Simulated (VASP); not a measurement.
# CaCu2Si2 (I4/mmm) in VASP: notebook

CaCu2Si2 is run at these levels: PBEsol; tasks: single point.

Program: VASP 6.6.1. These are calculated values, not measurements. Logs are shortened: lines on timing, memory, paths and dates and some standing lists are left out, and cuts for length are marked.

## 1. The cell of the first run

The structure is tetragonal, space group I4/mmm (No. 139). Conventional cell: a = 3.989 Å, b = 3.989 Å, c = 9.793 Å, α = 90.00°, β = 90.00°, γ = 90.00°. Within 4.0 Å of Ca (site symmetry 4/mmm) lie 10 Si at 3.06 to 3.72 Å and 8 Cu at 3.16 Å and 4 Ca at 3.99 Å. Si (site symmetry 4mm) has 1 Si at 2.35 Å and 4 Cu at 2.37 Å and 4 Ca at 3.06 Å within 3.1 Å. Within 3.2 Å of Cu (site symmetry -4m2) lie 4 Si at 2.37 Å and 4 Cu at 2.82 Å and 4 Ca at 3.16 Å.

## 2. Single point, PBEsol

INCAR

```
ALGO = Fast ; EDIFF = 1E-7
ENCUT = 520 ; GGA = PS
ISIF = 2 ; ISMEAR = 0
LASPH = T ; LCHARG = F
LREAL = F ; LWAVE = F
NBANDS = 28 ; NELM = 100
PREC = Accurate ; SIGMA = 0.1
```

KPOINTS

```
k-points
0
Gamma
  12 12 12
```

POSCAR

```
CaCu2Si2
1.0
   -1.9945502295      1.9945502295      4.8965499541
    1.9945502295     -1.9945502295      4.8965499541
    1.9945502295      1.9945502295     -4.8965499541
Ca Si Cu
1 2 2
Direct
    0.0000000000      0.0000000000      0.0000000000
    0.3797828377      0.3797828377      0.0000000000
    0.6202171623      0.6202171623      0.0000000000
    0.7500000000      0.2500000000      0.5000000000
    0.2500000000      0.7500000000      0.5000000000
```

Potentials or basis: VASP PAW PBE potentials, release 64 (Ca_sv, Si, Cu).

On the command line:

```bash
cat potpaw_PBE.64/Ca_sv/POTCAR potpaw_PBE.64/Si/POTCAR potpaw_PBE.64/Cu/POTCAR > POTCAR
mpirun -np 1 vasp_std > vasp.out
```

OUTCAR:

```text
EDIFF = 1E-7
   ENCUT = 520
   GGA = PS
   ISIF = 2
   ISMEAR = 0
   LASPH = T
   LREAL = F
   NELM = 100
   PREC = Accurate

 ion  position               nearest neighbor table
   1  0.000  0.000  0.000-   3 3.06   3 3.06   3 3.06   2 3.06   2 3.06   2 3.06   3 3.06   2 3.06

   2  0.380  0.380  0.000-   3 2.35   4 2.37   5 2.37   5 2.37   4 2.37   1 3.06   1 3.06   1 3.06
                             1 3.06
   3  0.620  0.620  0.000-   2 2.35   4 2.37   5 2.37   4 2.37   5 2.37   1 3.06   1 3.06   1 3.06
                             1 3.06
   4  0.750  0.250  0.500-   2 2.37   3 2.37   2 2.37   3 2.37
   5  0.250  0.750  0.500-   2 2.37   3 2.37   2 2.37   3 2.37

  LATTYP: Found a body centered tetragonal cell.
 ALAT       =     3.9891004590
 C/A-ratio  =     2.4549644735

  Lattice vectors:

 A1 = (  -1.9945502295,   1.9945502295,   4.8965499541)
 A2 = (   1.9945502295,  -1.9945502295,   4.8965499541)
 A3 = (   1.9945502295,   1.9945502295,  -4.8965499541)

Analysis of symmetry for initial positions (statically):
=====================================================================
 Subroutine PRICEL returns:
 Original cell was already a primitive cell.

 Routine SETGRP: Setting up the symmetry group for a
 body centered tetragonal supercell.

 Subroutine GETGRP returns: Found 16 space group operations
 (whereof 16 operations were pure point group operations)
 out of a pool of 16 trial point group operations.

The static configuration has the point symmetry D_4h.

Analysis of symmetry for dynamics (positions and initial velocities):
=====================================================================
 Subroutine PRICEL returns:
 Original cell was already a primitive cell.

 Routine SETGRP: Setting up the symmetry group for a
 body centered tetragonal supercell.

 Subroutine GETGRP returns: Found 16 space group operations
 (whereof 16 operations were pure point group operations)
 out of a pool of 16 trial point group operations.

The dynamic configuration has the point symmetry D_4h.

 Subroutine INISYM returns: Found 16 space group operations
 (whereof 16 operations are pure point group operations),
 and found     1 'primitive' translations

----------------------------------------------------------------------------------------

                                     Primitive cell

  volume of cell :      77.9184

[... 90 lines left out ...]
   LSORBIT =      F    spin-orbit coupling
   LASPH  =      T    aspherical Exc in radial PAW
   ENCUT  =  520.0 eV  38.22 Ry    6.18 a.u.  10.51 10.51 10.51*2*pi/ulx,y,z
   NELM   =    100;   NELMIN=  2; NELMDL= -5     # of ELM steps
   EDIFF  = 0.1E-06   stopping-criterion for ELM
   LREAL  =      F    real-space projection
   EDIFFG = 0.1E-05   stopping-criterion for IOM
   NSW    =      0    number of steps for IOM
   IBRION =     -1    ionic relax: 0-MD 1-quasi-New 2-CG
   NFREE  =      0    steps in history (QN), initial steepest desc. (CG)
   ISIF   =      2    stress and relaxation
   ISYM   =      2    0-nonsym 1-usesym 2-fastsym
   POTIM  = 0.5000    time-step for ionic-motion
   TEBEG  =    0.0;   TEEND  =   0.0 temperature during run
   PSTRESS=    0.0 pullay stress
   NELECT =      40.0000    total number of electrons
   NUPDOWN=      -1.0000    fix difference up-down
   EMIN   =  10.00;   EMAX   =-10.00  energy-range for DOS
   EFERMI =   0.00;   METHOD = LEGACY
   ISMEAR =     0;   SIGMA  =   0.10  broadening in eV -4-tet -1-fermi 0-gaus
   EFERMI_NEDOS =   21; number of points for ismear=-14 and -15
   IALGO  =     68    algorithm
   IMIX   =      4    mixing-type and parameters
     AMIX     =   0.40;   BMIX     =  1.00
     AMIX_MAG =   1.60;   BMIX_MAG =  1.00
  volume/ion in A,a.u.               =      15.58       105.16
  Fermi-wavevector in a.u.,A,eV,Ry     =   1.310835  2.477119 23.378742  1.718289
  Thomas-Fermi vector in A             =   2.441338
   LORBIT       =      0    0 simple, 1 ext, 2 COOP (PROOUT), +10 PAW based schemes
   GGA     = PS    functional components
   LHFCALC =     F    Hartree Fock is set to
   AEXX    =    0.0000 exact exchange contribution
   IVDW    =     0    specifies the selected vdW correction
   LEPSILON=     F    determine dielectric tensor
   LRPA    =     F    only Hartree local field effects (RPA)
 non-spin polarized calculation
 RMM-DIIS sequential band-by-band and
 Gauss-broadening in eV      SIGMA  =   0.10
  energy-cutoff  :      520.00
  volume of cell :       77.92
 maximum number of plane-waves:      2131
   NGX = 21   NGY = 21   NGZ = 21

 number of electron      40.0000018 magnetization

 Free energy of the ion-electron system (eV)
  ---------------------------------------------------
  ext. energy  EPLUGINS =         0.00000000
  ---------------------------------------------------
  free energy    TOTEN  =       -24.48418451 eV

  energy without entropy =      -24.47724839  energy(sigma->0) =      -24.48071645

 E-fermi :   6.8814     XC(G=0): -11.1882

 val. band max:        6.8687072393   @ k =   0.0833   0.0833   0.0833
 cond. band min:       6.8816804254   @ k =   0.1667   0.0833   0.0833
 fundamental gap:      0.0129731860
 Fermi energy:         6.8814178640

 k-point     1 :       0.0000    0.0000    0.0000
  band No.  band energies     occupation
      1     -32.9973      2.00000
      2     -14.1754      2.00000
      3     -14.1396      2.00000
      4     -14.1396      2.00000
      5      -4.0425      2.00000
      6       0.1156      2.00000
[... 733 lines left out ...]
     27      12.2394      0.00000
     28      13.4570      0.00000

 [... further k-points ...]
[... 5 lines left out ...]
  --------------------------------------------------------------------------------------
  -------------------------------------------------------------------------------------
  Total        0.7941980      0.7941980      0.7435282      0.0000000      0.0000000     -0.0000000
  in kB       16.3304903     16.3304903     15.2886057      0.0000000      0.0000000     -0.0000000
  external PRESSURE =      15.9831955 kB  Pullay stress =       0.0000000 kB

 VOLUME and BASIS-vectors are now :
 -----------------------------------------------------------------------------
  energy-cutoff  :      520.00
  volume of cell :       77.92
      direct lattice vectors                 reciprocal lattice vectors
    -1.994550229  1.994550229  4.896549954     0.000000000  0.250683083  0.102112713
     1.994550229 -1.994550229  4.896549954     0.250683083  0.000000000  0.102112713
     1.994550229  1.994550229 -4.896549954     0.250683083  0.250683083  0.000000000

 POSITION                                       TOTAL-FORCE (eV/Angst)
 -----------------------------------------------------------------------------------
      0.00000      0.00000      0.00000        -0.000000     -0.000000      0.000000
      0.00000      0.00000      3.71925         0.000000      0.000000      0.036278
      0.00000      0.00000      6.07385         0.000000      0.000000     -0.036278
     -0.00000      1.99455      2.44827        -0.000000     -0.000000      0.000000
      1.99455     -0.00000      2.44827        -0.000000     -0.000000      0.000000
 -----------------------------------------------------------------------------------
    total drift:                               -0.000000     -0.000000      0.000000

  FREE ENERGIE OF THE ION-ELECTRON SYSTEM (eV)
  ---------------------------------------------------
  free  energy   TOTEN  =       -24.4841845143 eV

  energy  without entropy=      -24.4772483916  energy(sigma->0) =      -24.48071645
```

stdout:

```text
POSCAR found type information on POSCAR CaSiCu
[... 61 lines left out ...]
 num prob  num prob  num prob  num prob  num prob  num prob  num prob  num prob  num prob  num prob  num prob  num prob  num prob  num prob  num prob  num prob  num prob  num prob  num prob  num prob  num prob  num prob  num prob  num prob  num prob  num prob  num prob  num prob  num prob  num prob  num prob  num prob  num prob  num prob  num prob  num
```

Run time: 12 min. Hardware: 1 thread of Intel Xeon 6975P-C (Granite Rapids), shared host; peak memory 0.52 GiB.

What came out:

```
Free energy            : -24.4842 eV
Pressure               : 1.6 GPa
Largest force          : 0.036 eV/Å
Band gap on the k mesh : zero (bands 20 and 21 overlap by 3.11 eV)
```

Forces in eV/Å, atoms in the order of the input:
```
Ca   0.000  0.000  0.000
Si   0.000  0.000  0.036
Si   0.000  0.000 -0.036
Cu   0.000  0.000  0.000
Cu   0.000  0.000  0.000
```

Stress tensor (GPa, compression positive):
```
1.63 0.00 0.00
0.00 1.63 0.00
0.00 0.00 1.53
```

Caveat: the PAW data sets were made with another functional, which shifts forces and pressure a little.

## 3. Single point, PBEsol

This run uses another cell than the first one, of 15.73 Å³/atom.

INCAR

```
PREC = Accurate
ENCUT = 520
EDIFF = 1E-7
ISMEAR = 0
SIGMA = 0.1
LREAL = F
LASPH = T
NELM = 100
ALGO = Fast
ISIF = 2
LWAVE = F
LCHARG = F
GGA = PS
NBANDS = 28
```

KPOINTS

```
regular mesh
0
Gamma
  12 12 12
```

POSCAR

```
CaCu2Si2
1.0
   -2.0017234907      2.0017234907      4.9079458654
    2.0017234907     -2.0017234907      4.9079458654
    2.0017234907      2.0017234907     -4.9079458654
Ca Si Cu
1 2 2
Direct
    0.0000000000      0.0000000000      0.0000000000
    0.3796336049      0.3796336049      0.0000000000
    0.6203663951      0.6203663951      0.0000000000
    0.7500000000      0.2500000000      0.5000000000
    0.2500000000      0.7500000000      0.5000000000
```

Potentials or basis: VASP PAW PBE potentials, release 64 (Ca_sv, Si, Cu).

On the command line:

```bash
cat potpaw_PBE.64/Ca_sv/POTCAR potpaw_PBE.64/Si/POTCAR potpaw_PBE.64/Cu/POTCAR > POTCAR
mpirun -np 1 vasp_std > vasp.out
```

OUTCAR:

```text
PREC = Accurate
   ENCUT = 520
   EDIFF = 1E-7
   ISMEAR = 0
   LREAL = F
   LASPH = T
   NELM = 100
   ISIF = 2
   GGA = PS

 ion  position               nearest neighbor table
   1  0.000  0.000  0.000-   3 3.07   3 3.07   3 3.07   2 3.07   3 3.07   2 3.07   2 3.07   2 3.07

   2  0.380  0.380  0.000-   3 2.36   4 2.37   5 2.37   5 2.37   4 2.37   1 3.07   1 3.07   1 3.07
                             1 3.07
   3  0.620  0.620  0.000-   2 2.36   4 2.37   5 2.37   4 2.37   5 2.37   1 3.07   1 3.07   1 3.07
[... 952 lines left out ...]
  --------------------------------------------------------------------------------------
  -------------------------------------------------------------------------------------
  Total        0.2465969      0.2465969      0.1947392      0.0000000      0.0000000     -0.0000000
  in kB        5.0226189      5.0226189      3.9663947      0.0000000      0.0000000     -0.0000000
  external PRESSURE =       4.6705442 kB  Pullay stress =       0.0000000 kB

 VOLUME and BASIS-vectors are now :
 -----------------------------------------------------------------------------
  energy-cutoff  :      520.00
  volume of cell :       78.66
      direct lattice vectors                 reciprocal lattice vectors
    -2.001723491  2.001723491  4.907945865     0.000000000  0.249784749  0.101875614
     2.001723491 -2.001723491  4.907945865     0.249784749  0.000000000  0.101875614
     2.001723491  2.001723491 -4.907945865     0.249784749  0.249784749  0.000000000

 POSITION                                       TOTAL-FORCE (eV/Angst)
 -----------------------------------------------------------------------------------
      0.00000      0.00000      0.00000         0.000000      0.000000      0.000000
      0.00000      0.00000      3.72644        -0.000000     -0.000000      0.036852
      0.00000      0.00000      6.08945        -0.000000     -0.000000     -0.036852
      0.00000      2.00172      2.45397         0.000000      0.000000      0.000000
      2.00172      0.00000      2.45397         0.000000      0.000000      0.000000
 -----------------------------------------------------------------------------------
    total drift:                               -0.000000     -0.000000      0.000000

  FREE ENERGIE OF THE ION-ELECTRON SYSTEM (eV)
  ---------------------------------------------------
  free  energy   TOTEN  =       -24.4887415540 eV

  energy  without entropy=      -24.4818055941  energy(sigma->0) =      -24.48527357
```

stdout:

```text
POSCAR found type information on POSCAR CaSiCu
 POSCAR found :  3 types and       5 ions
 scaLAPACK will be used
[... 44 lines left out ...]
WARNING in EDDRMM: call to ZHEGV failed, returncode =   6  3     20
 num prob WARNING in EDDRMM: call to ZHEGV failed, returncode =   6  3     18
 num prob WARNING in EDDRMM: call to ZHEGV failed, returncode =   6  3     13
 num prob  num prob  num prob  num prob  num prob  num prob  num prob WARNING in EDDRMM: call to ZHEGV failed, returncode =   6  3     22
 num prob  num prob  num prob  num prob  num prob  num prob  num prob  num prob  num prob  num prob  num prob  num prob  num prob  num prob  num prob  num prob  num prob  num prob WARNING in EDDRMM: call to ZHEGV failed, returncode =   8  4     24
 num prob  num prob  num prob  num prob  num prob
```

Run time: 14 min. Hardware: 1 thread of Intel Xeon 6975P-C (Granite Rapids), shared host; peak memory 0.54 GiB.

Results:

```yaml
Free_energy: -24.4887 eV
Pressure: 0.5 GPa
Largest_force: 0.037 eV/Å
Band_gap_on_the_k_mesh: zero (bands 20 and 21 overlap by 3.10 eV)
```

Forces in eV/Å, atoms in the order of the input:
```
Ca   0.000  0.000  0.000
Si   0.000  0.000  0.037
Si   0.000  0.000 -0.037
Cu   0.000  0.000  0.000
Cu   0.000  0.000  0.000
```

Levels at points of the mesh, in eV from the Fermi level:
| k point | band 17 | band 18 | band 19 | band 20 | band 21 | band 22 | band 23 | band 24 |
| --- | --- | --- | --- | --- | --- | --- | --- | --- |
| (0.00, 0.00, 0.00) | -2.60 | -1.26 | -1.26 | 0.62 | 1.03 | 1.03 | 2.68 | 3.60 |
| (0.50, 0.00, 0.00) | -3.19 | -2.36 | -0.45 | 0.62 | 1.54 | 1.78 | 3.18 | 3.35 |
| (0.50, 0.50, 0.00) | -3.21 | -2.41 | -2.16 | -1.96 | -1.08 | 2.58 | 3.28 | 3.76 |
| (0.50, 0.50, 0.50) | -1.58 | -1.58 | 0.19 | 0.43 | 2.48 | 2.86 | 2.86 | 3.44 |

Caveat: the PAW data sets were made with another functional, which shifts forces and pressure a little.
